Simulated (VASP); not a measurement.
# ScPt (Pm-3m) in VASP: notebook, part 2 of 2

VASP 6.6.1. Earlier steps stand in the parts before.

### Step 4. Relaxation of cell and atoms, r2SCAN

This run uses another cell than the first one, of 17.48 Å³/atom.

File POSCAR:

```
ScPt
1.0
    3.2700000000      0.0000000000      0.0000000000
    0.0000000000      3.2700000000      0.0000000000
    0.0000000000      0.0000000000      3.2700000000
Sc Pt
1 1
Direct
    0.5000000000      0.5000000000      0.5000000000
    0.0000000000      0.0000000000      0.0000000000
```

File INCAR.step1:

```
SYSTEM = ScPt
PREC     = Accurate       ! precision mode
ENCUT    = 600            ! plane-wave cutoff, eV
ISMEAR   = -1             ! smearing method
SIGMA    = 0.1            ! smearing width, eV
LREAL    = .FALSE.        ! projectors in reciprocal space
LASPH    = .TRUE.         ! aspherical terms in the spheres
NELM     = 80             ! most SCF steps
GGA      = PE             ! functional
ALGO     = Normal         ! electronic algorithm
EDIFF    = 1E-4           ! SCF threshold, eV
LWAVE    = .TRUE.         ! write WAVECAR
LCHARG   = .FALSE.        ! write CHGCAR
```

File INCAR.step2:

```
SYSTEM = ScPt
PREC     = Accurate       ! precision mode
ENCUT    = 600            ! plane-wave cutoff, eV
EDIFF    = 1E-6           ! SCF threshold, eV
ISMEAR   = -1             ! smearing method
SIGMA    = 0.1            ! smearing width, eV
LREAL    = .FALSE.        ! projectors in reciprocal space
LASPH    = .TRUE.         ! aspherical terms in the spheres
NELM     = 80             ! most SCF steps
ALGO     = Normal         ! electronic algorithm
ISIF     = 3              ! what is computed and relaxed
LWAVE    = .FALSE.        ! write WAVECAR
LCHARG   = .FALSE.        ! write CHGCAR
METAGGA  = R2SCAN         ! meta-GGA
LMIXTAU  = .TRUE.       
IBRION   = 2              ! ionic algorithm
NSW      = 80             ! ionic steps
EDIFFG   = -0.01          ! ionic threshold
ISTART   = 1
```

File KPOINTS:

```
regular mesh
0
G
  10 10 10
  0 0 0
```

On the command line:

```console
cat potpaw_PBE.64/Sc_sv/POTCAR potpaw_PBE.64/Pt/POTCAR > POTCAR
cp INCAR.step1 INCAR
mpirun -np 1 vasp_std > vasp.out
cp INCAR.step2 INCAR
mpirun -np 1 vasp_std > vasp.out
```

Wall time 2.9 min (1 thread of Intel Xeon 6975P-C (Granite Rapids), shared host); peak memory 0.19 GiB.

It converged, with:

| Property | Result |
| --- | --- |
| Free energy | -65.5066 eV |
| Relaxed volume | 17.82 Å³/atom |
| Relaxed cell | a = 3.291 Å, b = 3.291 Å, c = 3.291 Å, α = 90.00°, β = 90.00°, γ = 90.00° |
| Space group after relaxing (to 0.1 Å) | Pm-3m (No. 221) |
| Energy gained by relaxing | 3.1 meV/atom |
| Ionic steps | 3 |
| Pressure after relaxing | 0.0 GPa |
| Band gap on the k mesh | zero (an odd number of electrons rules out a gap without spin polarisation) |

The path:
| step | energy change (eV) | largest force (eV/Å) | pressure (GPa) | volume (Å³) |
| --- | --- | --- | --- | --- |
| 1 | 0.0000 | 0.0000 | 2.99 | 34.97 |
| 2 | 0.0063 | 0.0000 | -3.89 | 36.64 |
| 3 | -0.0062 | 0.0000 | 0.00 | 35.65 |

Final structure:
```
Sc Pt
1.0
     3.29104    0.00000    0.00000
     0.00000    3.29104    0.00000
     0.00000    0.00000    3.29104
Sc Pt
1 1
Direct
  0.50000 0.50000 0.50000
  0.00000 0.00000 0.00000
```

Levels at points of the mesh, in eV from the Fermi level:
| k point | band 7 | band 8 | band 9 | band 10 | band 11 | band 12 | band 13 | band 14 |
| --- | --- | --- | --- | --- | --- | --- | --- | --- |
| (0.00, 0.00, 0.00) | -5.39 | -2.98 | -2.98 | -2.98 | 1.64 | 1.64 | 3.55 | 3.55 |
| (0.50, 0.00, 0.00) | -3.41 | -3.41 | -3.41 | -2.59 | -1.01 | 0.10 | 1.28 | 1.28 |
| (0.50, 0.50, 0.00) | -4.04 | -4.04 | -1.69 | -0.86 | 0.18 | 0.18 | 2.13 | 3.59 |
| (0.50, 0.50, 0.50) | -4.54 | -1.63 | -1.63 | -1.45 | -1.45 | -1.45 | 3.06 | 3.84 |

Caveat: the PAW data sets were made with another functional, which shifts forces and pressure a little; spin-orbit coupling is left out, which moves the levels of the heavy elements. Zero-point motion and thermal expansion aren't in these numbers.

### Step 5. Relaxation of the atoms, r2SCAN

This run uses another cell than the first one, of 16.69 Å³/atom.

File POSCAR:

```
ScPt
1.0
    3.2199218400      0.0000000000      0.0000000000
    0.0000000000      3.2199218400      0.0000000000
    0.0000000000      0.0000000000      3.2199218400
Sc Pt
1 1
Direct
    0.5000000000      0.5000000000      0.5000000000
    0.0000000000      0.0000000000      0.0000000000
```

File INCAR.step1:

```
PREC = Accurate
ENCUT = 520
ISMEAR = -1
SIGMA = 0.1
LREAL = F
LASPH = T
NELM = 80
GGA = PE
ALGO = Normal
EDIFF = 1E-4
LWAVE = T
LCHARG = F
```

File INCAR.step2:

```
PREC = Accurate
ENCUT = 520
EDIFF = 1E-6
ISMEAR = -1
SIGMA = 0.1
LREAL = F
LASPH = T
NELM = 80
ALGO = Normal
ISIF = 2
LWAVE = F
LCHARG = F
METAGGA = R2SCAN
LMIXTAU = T
IBRION = 2
NSW = 50
EDIFFG = -0.01
ISTART = 1
```

File KPOINTS:

```
regular mesh
0
Gamma
  10 10 10
```

Potentials or basis: VASP PAW PBE potentials, release 64 (Sc_sv, Pt).

On the command line:

```console
cat potpaw_PBE.64/Sc_sv/POTCAR potpaw_PBE.64/Pt/POTCAR > POTCAR
cp INCAR.step1 INCAR
mpirun -np 1 vasp_std > vasp.out
cp INCAR.step2 INCAR
mpirun -np 1 vasp_std > vasp.out
```

OUTCAR:

```text
PREC = Accurate
   ENCUT = 520
   EDIFF = 1E-6
   ISMEAR = -1
   LREAL = F
   LASPH = T
   NELM = 80
   ISIF = 2
   METAGGA = R2SCAN
   IBRION = 2
   NSW = 50
   EDIFFG = -0.01
   ISTART = 1

 ion  position               nearest neighbor table
   1  0.500  0.500  0.500-   2 2.79   2 2.79   2 2.79   2 2.79   2 2.79   2 2.79   2 2.79   2 2.79

   2  0.000  0.000  0.000-   1 2.79   1 2.79   1 2.79   1 2.79   1 2.79   1 2.79   1 2.79   1 2.79

  LATTYP: Found a simple cubic cell.
 ALAT       =     3.2199218400

  Lattice vectors:

 A1 = (   3.2199218400,   0.0000000000,   0.0000000000)
 A2 = (   0.0000000000,   3.2199218400,   0.0000000000)
 A3 = (   0.0000000000,   0.0000000000,   3.2199218400)

Analysis of symmetry for initial positions (statically):
=====================================================================
 Subroutine PRICEL returns:
 Original cell was already a primitive cell.

 Routine SETGRP: Setting up the symmetry group for a
 simple cubic supercell.

 Subroutine GETGRP returns: Found 48 space group operations
 (whereof 48 operations were pure point group operations)
 out of a pool of 48 trial point group operations.

The static configuration has the point symmetry O_h .

Analysis of symmetry for dynamics (positions and initial velocities):
=====================================================================
 Subroutine PRICEL returns:
 Original cell was already a primitive cell.

 Routine SETGRP: Setting up the symmetry group for a
 simple cubic supercell.

 Subroutine GETGRP returns: Found 48 space group operations
 (whereof 48 operations were pure point group operations)
 out of a pool of 48 trial point group operations.

The dynamic configuration has the point symmetry O_h .

 Subroutine INISYM returns: Found 48 space group operations
 (whereof 48 operations are pure point group operations),
 and found     1 'primitive' translations

----------------------------------------------------------------------------------------

[... 123 lines left out ...]
 conjugate gradient relaxation of ions
 non-spin polarized calculation
  energy-cutoff  :      520.00
  volume of cell :       33.38
 maximum number of plane-waves:       916
 NGX is ok and might be reduce to    24
   NGX = 11   NGY = 11   NGZ = 11

 number of electron      21.0000005 magnetization

 Free energy of the ion-electron system (eV)
  ---------------------------------------------------
  ext. energy  EPLUGINS =         0.00000000
  ---------------------------------------------------
  free energy    TOTEN  =       -65.43147816 eV

  energy without entropy =      -65.38277871  energy(sigma->0) =      -65.40712843

 E-fermi :   8.6626     XC(G=0): -13.1857

 val. band max:        8.6400682777   @ k =   0.5000   0.4000   0.3000
 cond. band min:       8.7516039996   @ k =   0.4000   0.2000   0.2000
 fundamental gap:      0.1115357220
 Fermi energy:         8.6625799451

 k-point     1 :       0.0000    0.0000    0.0000
  band No.  band energies     occupation
      1     -43.2752      2.00000
      2     -20.8344      2.00000
      3     -20.8344      2.00000
      4     -20.8344      2.00000
      5      -0.2151      2.00000
      6       2.7599      2.00000
      7       2.7599      2.00000
      8       5.4435      2.00000
      9       5.4435      2.00000
     10       5.4435      2.00000
     11      10.3707      0.00000
     12      10.3707      0.00000
     13      12.4668      0.00000
     14      12.4668      0.00000
[... 377 lines left out ...]
      1     -43.2523      2.00000
      2     -21.0165      2.00000
      3     -20.8481      2.00000
      4     -20.8476      2.00000
      5       1.6486      2.00000
      6       3.4679      2.00000
      7       3.9293      2.00000
      8       4.9549      2.00000
      9       5.0079      2.00000
     10       5.4960      2.00000
     11       9.5720      0.00022
     12       9.6467      0.00011
     13      10.5335      0.00000
     14      10.6258      0.00000

 [... further k-points ...]

------------------------ aborting loop because EDIFF is reached ----------------------------------------

  FORCE on cell =-STRESS in cart. coord.  units (eV):
  Direction    XX          YY          ZZ          XY          YZ          ZX
  --------------------------------------------------------------------------------------
  -------------------------------------------------------------------------------------
  Total        2.3392941      2.3392941      2.3392941     -0.0000000     -0.0000000      0.0000000
  in kB      112.2688865    112.2688865    112.2688865     -0.0000000     -0.0000000      0.0000000
  external PRESSURE =     112.2688865 kB  Pullay stress =       0.0000000 kB

 VOLUME and BASIS-vectors are now :
 -----------------------------------------------------------------------------
  energy-cutoff  :      520.00
  volume of cell :       33.38
      direct lattice vectors                 reciprocal lattice vectors
     3.219921840  0.000000000  0.000000000     0.310566545  0.000000000  0.000000000
     0.000000000  3.219921840  0.000000000     0.000000000  0.310566545  0.000000000
     0.000000000  0.000000000  3.219921840     0.000000000  0.000000000  0.310566545

 POSITION                                       TOTAL-FORCE (eV/Angst)
 -----------------------------------------------------------------------------------
      1.60996      1.60996      1.60996         0.000000      0.000000      0.000000
      0.00000      0.00000      0.00000         0.000000      0.000000      0.000000
 -----------------------------------------------------------------------------------
    total drift:                                0.000000      0.000000     -0.000000

  FREE ENERGIE OF THE ION-ELECTRON SYSTEM (eV)
  ---------------------------------------------------
  free  energy   TOTEN  =       -65.4314781593 eV

  energy  without entropy=      -65.3827787057  energy(sigma->0) =      -65.40712843

 reached required accuracy - stopping structural energy minimisation
```

OUTCAR.step1:

```text
PREC = Accurate
   ENCUT = 520
   ISMEAR = -1
   LREAL = F
   LASPH = T
   NELM = 80
[... 628 lines left out ...]
 -----------------------------------------------------------------------------------
      1.60996      1.60996      1.60996         0.000000      0.000000      0.000000
      0.00000      0.00000      0.00000         0.000000      0.000000      0.000000
 -----------------------------------------------------------------------------------
    total drift:                                0.000000      0.000000     -0.000000

  FREE ENERGIE OF THE ION-ELECTRON SYSTEM (eV)
  ---------------------------------------------------
  free  energy   TOTEN  =       -14.6791224979 eV

  energy  without entropy=      -14.6257741640  energy(sigma->0) =      -14.65244833
```

Run time: 37 s. Hardware: 1 thread of Intel Xeon 6975P-C (Granite Rapids), shared host; peak memory 0.17 GiB.

Results:

* Free energy: -65.4315 eV
* Pressure after relaxing: 11.2 GPa
* Band gap on the k mesh: zero (an odd number of electrons rules out a gap without spin polarisation)

Final structure:
```
Sc Pt
1.0
     3.21992    0.00000    0.00000
     0.00000    3.21992    0.00000
     0.00000    0.00000    3.21992
Sc Pt
1 1
Direct
  0.50000 0.50000 0.50000
  0.00000 0.00000 0.00000
```

Levels at points of the mesh, in eV from the Fermi level:
| k point | band 6 | band 7 | band 8 | band 9 | band 10 | band 11 | band 12 | band 13 | band 14 |
| --- | --- | --- | --- | --- | --- | --- | --- | --- | --- |
| (0.00, 0.00, 0.00) | -5.90 | -5.90 | -3.22 | -3.22 | -3.22 | 1.71 | 1.71 | 3.80 | 3.80 |
| (0.50, 0.00, 0.00) | -4.99 | -3.67 | -3.67 | -3.60 | -2.78 | -1.00 | -0.05 | 1.28 | 1.28 |
| (0.50, 0.50, 0.00) | -5.91 | -4.40 | -4.40 | -1.79 | -0.88 | 0.20 | 0.20 | 2.25 | 3.87 |
| (0.50, 0.50, 0.50) | -4.87 | -4.87 | -1.72 | -1.72 | -1.66 | -1.66 | -1.66 | 3.40 | 4.10 |

Caveat: the relaxation stopped at its first step, so nothing moved; the PAW data sets were made with another functional, which shifts forces and pressure a little; spin-orbit coupling is left out, which moves the levels of the heavy elements.

### Step 6. Overview

| task | cell | cutoff (eV) | gap on the mesh (eV) | pressure (GPa) |
| --- | --- | --- | --- | --- |
| single point | a = 3.330 Å, 2 atoms | 520 | none | -5.0 |
| single point | a = 3.351 Å, 2 atoms | 520 | none | -7.3 |
| relaxation of cell and atoms | relaxed from a = 3.270 Å, 2 atoms | 600 | none | 0.0 |
| relaxation of the atoms | atoms relaxed from a = 3.220 Å, 2 atoms | 520 | none | 11.2 |

Alike in all rows: level r2SCAN; potentials or basis VASP PAW PBE potentials, release 64 (Sc_sv, Pt); no spin polarisation; k mesh 10 × 10 × 10; smearing fermi-dirac 0.1 eV.

Caveats: the PAW data sets were made with another functional, which shifts forces and pressure a little; spin-orbit coupling is left out, which moves the levels of the heavy elements; the cell stands under tension (at least some runs); the relaxation stopped at its first step, so nothing moved (at least some runs).

Total energies depend on the potentials used, so only differences within one code and one set of settings carry meaning.

The gap in the log of VASP goes by the Fermi energy; the results here count the filled bands.